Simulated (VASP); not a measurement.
# Mg3Zn (P1) in VASP: notebook, part 2 of 2

VASP 6.6.1. The steps go on from the part before.

## (3) Single point, PBEsol

This run uses another cell than the first one, of 19.38 Å³/atom, 0.990 times its volume.

INCAR reads:

```
SYSTEM = Mg3Zn
ALGO = Normal
EDIFF = 1E-6
ENCUT = 520
GGA = PS
ISIF = 2
ISMEAR = -1
LASPH = .True.
LCHARG = .False.
LREAL = .False.
LWAVE = .False.
NBANDS = 17
NELM = 80
PREC = Accurate
SIGMA = 0.1
```

KPOINTS reads:

```
k-points
0
Gamma
  4 4 4
  0 0 0
```

POSCAR reads:

```
Mg3Zn
1.0
    4.1800100037     -0.0450147244      0.1259393986
   -0.0450147244      4.3256165141      0.1082290147
    0.1259393986      0.1082290147      4.2939195192
Mg Zn
3 1
Direct
    0.4994500000      0.4998300000      0.9967000000
    0.5040700000      0.9975000000      0.4879700000
    0.0024800000      0.4974600000      0.4995000000
    0.9960700000      0.9999500000      0.9980300000
```

Potentials or basis: VASP PAW PBE potentials, release 64 (Mg, Zn).

On the command line:

```bash
$ cat potpaw_PBE.64/Mg/POTCAR potpaw_PBE.64/Zn/POTCAR > POTCAR
$ mpirun -np 1 vasp_std > vasp.out
```

OUTCAR:

```text
SYSTEM = Mg3Zn
   EDIFF = 1E-6
   ENCUT = 520
   GGA = PS
   ISIF = 2
   ISMEAR = -1
   LASPH = .True.
   LREAL = .False.
   NELM = 80
   PREC = Accurate

 ion  position               nearest neighbor table
   1  0.499  0.500  0.997-   3 2.91   3 2.91   2 2.95   4 2.97   4 2.99   2 2.99   4 3.03   4 3.05
                             3 3.07   2 3.09   3 3.10   2 3.16
   2  0.504  0.998  0.488-   4 2.86   1 2.95   4 2.96   3 2.98   3 2.98   1 2.99   3 3.04   3 3.04
                             4 3.08   1 3.09   4 3.09   1 3.16
   3  0.002  0.497  0.499-   1 2.91   1 2.91   4 2.96   2 2.98   2 2.98   4 2.99   2 3.04   2 3.04
                             1 3.07   1 3.10   4 3.12   4 3.13
   4  0.996  1.000  0.998-   2 2.86   3 2.96   2 2.96   1 2.97   3 2.99   1 2.99   1 3.03   1 3.05
                             2 3.08   2 3.09   3 3.12   3 3.13

  LATTYP: Found a triclinic cell.
 ALAT       =     4.1821490515
 B/A-ratio  =     1.4535456117
 C/A-ratio  =     1.0274930701
 COS(alpha) =     0.0051724552
 COS(beta)  =     0.0591127826
 COS(gamma) =     0.7024970540

  Lattice vectors:

 A1 = (  -4.1800100037,   0.0450147244,  -0.1259393986)
 A2 = (  -4.2250247281,   4.3706312385,  -0.0177103839)
 A3 = (  -0.1259393986,  -0.1082290147,  -4.2939195192)

Analysis of symmetry for initial positions (statically):
=====================================================================
 Subroutine PRICEL returns:
 Original cell was already a primitive cell.

 Routine SETGRP: Setting up the symmetry group for a
 triclinic supercell.

 Subroutine GETGRP returns: Found  1 space group operations
 (whereof  1 operations were pure point group operations)
 out of a pool of  2 trial point group operations.

The static configuration has the point symmetry C_1 .

Analysis of symmetry for dynamics (positions and initial velocities):
=====================================================================
 Subroutine PRICEL returns:
[... 132 lines left out ...]
     AMIX     =   0.40;   BMIX     =  1.00
     AMIX_MAG =   1.60;   BMIX_MAG =  1.00
  volume/ion in A,a.u.               =      19.38       130.77
  Fermi-wavevector in a.u.,A,eV,Ry     =   1.006261  1.901557 13.776723  1.012561
  Thomas-Fermi vector in A             =   2.138992
   LORBIT       =      0    0 simple, 1 ext, 2 COOP (PROOUT), +10 PAW based schemes
   GGA     = PS    functional components
   LHFCALC =     F    Hartree Fock is set to
   AEXX    =    0.0000 exact exchange contribution
   IVDW    =     0    specifies the selected vdW correction
   LEPSILON=     F    determine dielectric tensor
   LRPA    =     F    only Hartree local field effects (RPA)
 non-spin polarized calculation
  energy-cutoff  :      520.00
  volume of cell :       77.51
 maximum number of plane-waves:      2097
   NGX = 15   NGY = 17   NGZ = 15

 number of electron      18.0000016 magnetization

 Free energy of the ion-electron system (eV)
  ---------------------------------------------------
  ext. energy  EPLUGINS =         0.00000000
  ---------------------------------------------------
  free energy    TOTEN  =        -6.82927125 eV

  energy without entropy =       -6.78441580  energy(sigma->0) =       -6.80684353

 E-fermi :   3.0902     XC(G=0):  -9.4237

 val. band max:        3.0768167504   @ k =   0.2500   0.0000  -0.0000
 cond. band min:       3.1933803909   @ k =   0.2500   0.2500   0.5000
 fundamental gap:      0.1165636406
 Fermi energy:         3.0902342644

 k-point     1 :       0.0000    0.0000    0.0000
  band No.  band energies     occupation
      1      -4.9743      2.00000
      2      -4.1987      2.00000
      3      -4.1928      2.00000
      4      -4.1300      2.00000
      5      -4.1275      2.00000
      6      -4.1187      2.00000
[... 457 lines left out ...]
      4      -4.1369      2.00000
      5      -4.1276      2.00000
      6      -3.4348      2.00000
[... 9 lines left out ...]
     16       9.2658      0.00000
     17      10.9766      0.00000

 [... further k-points ...]

------------------------ aborting loop because EDIFF is reached ----------------------------------------

  FORCE on cell =-STRESS in cart. coord.  units (eV):
  Direction    XX          YY          ZZ          XY          YZ          ZX
  --------------------------------------------------------------------------------------
  -------------------------------------------------------------------------------------
  Total        0.5444071      0.4699046      0.5452652      0.5016096     -0.9562763     -1.2301117
  in kB       11.2530146      9.7130323     11.2707521     10.3683809    -19.7664430    -25.4266822
  external PRESSURE =      10.7455997 kB  Pullay stress =       0.0000000 kB

 VOLUME and BASIS-vectors are now :
 -----------------------------------------------------------------------------
  energy-cutoff  :      520.00
  volume of cell :       77.51
      direct lattice vectors                 reciprocal lattice vectors
     4.180010004 -0.045014724  0.125939399     0.239476272  0.002669542 -0.007091055
    -0.045014724  4.325616514  0.108229015     0.002669542  0.231356563 -0.005909681
     0.125939399  0.108229015  4.293919519    -0.007091055 -0.005909681  0.233244391

 POSITION                                       TOTAL-FORCE (eV/Angst)
 -----------------------------------------------------------------------------------
      2.19073      2.24746      4.39675         0.006662     -0.001531     -0.050934
      2.12357      4.34492      2.26674        -0.064794      0.008047      0.133373
      0.05088      2.20577      2.19896        -0.021376      0.005819     -0.021583
      4.24426      4.38858      4.51913         0.079508     -0.012336     -0.060856
 -----------------------------------------------------------------------------------
    total drift:                               -0.000885     -0.000122      0.001163

  FREE ENERGIE OF THE ION-ELECTRON SYSTEM (eV)
  ---------------------------------------------------
  free  energy   TOTEN  =        -6.8292712541 eV

  energy  without entropy=       -6.7844158027  energy(sigma->0) =       -6.80684353
```

OSZICAR:

```text
N       E                     dE             d eps       ncg     rms          rms(c)
DAV:   1     0.564827529895E+02    0.56483E+02   -0.76686E+03  1224   0.995E+02
DAV:   2    -0.474409089120E+01   -0.61227E+02   -0.58135E+02  1345   0.193E+02
DAV:   3    -0.701187896803E+01   -0.22678E+01   -0.22432E+01  1549   0.361E+01
DAV:   4    -0.703317220927E+01   -0.21293E-01   -0.21220E-01  1484   0.338E+00
DAV:   5    -0.703344951224E+01   -0.27730E-03   -0.27729E-03  1579   0.367E-01    0.273E+00
DAV:   6    -0.686336533418E+01    0.17008E+00   -0.98654E-01  1491   0.192E+01    0.170E+00
DAV:   7    -0.684046831419E+01    0.22897E-01   -0.62826E-02  1514   0.398E+00    0.802E-01
DAV:   8    -0.682957125519E+01    0.10897E-01   -0.59880E-03  1450   0.455E-01    0.802E-02
DAV:   9    -0.682928782569E+01    0.28343E-03   -0.98254E-04  1558   0.473E-01    0.343E-02
DAV:  10    -0.682927252644E+01    0.15299E-04   -0.84380E-05  1561   0.104E-01    0.112E-02
DAV:  11    -0.682927124732E+01    0.12791E-05   -0.90562E-06  1543   0.437E-02    0.254E-03
DAV:  12    -0.682927125405E+01   -0.67348E-08   -0.47430E-07   719   0.843E-03
   1 F= -.68292713E+01 E0= -.68068435E+01  d E =-.448555E-01
```

stdout:

```text
POSCAR found type information on POSCAR MgZn
 POSCAR found :  2 types and       4 ions
 scaLAPACK will be used
 -----------------------------------------------------------------------------
|                                                                             |
|                                                                             |
|     You enforced a specific xc type in the INCAR file but a different       |
|     I HOPE YOU KNOW WHAT YOU ARE DOING!                                     |
|                                                                             |
 -----------------------------------------------------------------------------

 LDA part: xc-table for (Slater+PW92), standard interpolation
 POSCAR, INCAR and KPOINTS ok, starting setup
 FFT: planning ... GRIDC
 FFT: planning ... GRID_SOFT
 FFT: planning ... GRID
 WAVECAR not read
 entering main loop
```

Wall time 24 s (1 thread of Intel Xeon 6975P-C, shared host); peak memory 0.2 GiB.

Results:

```yaml
Free_energy: -6.8293 eV
Pressure: 1.1 GPa
Largest_force: 0.148 eV/Å
Band_gap_on_the_k_mesh: zero (band 9 reaches 4.60 eV, above the bottom of band 10 at 1.42 eV)
```

Forces on the atoms (eV/Å):
```
Mg   0.007 -0.002 -0.051
Mg  -0.065  0.008  0.133
Mg  -0.021  0.006 -0.022
Zn   0.080 -0.012 -0.061
```

Caveat: the k points lie up to 0.38 Å⁻¹ apart; the PAW data sets were made with another functional, which shifts forces and pressure a little.
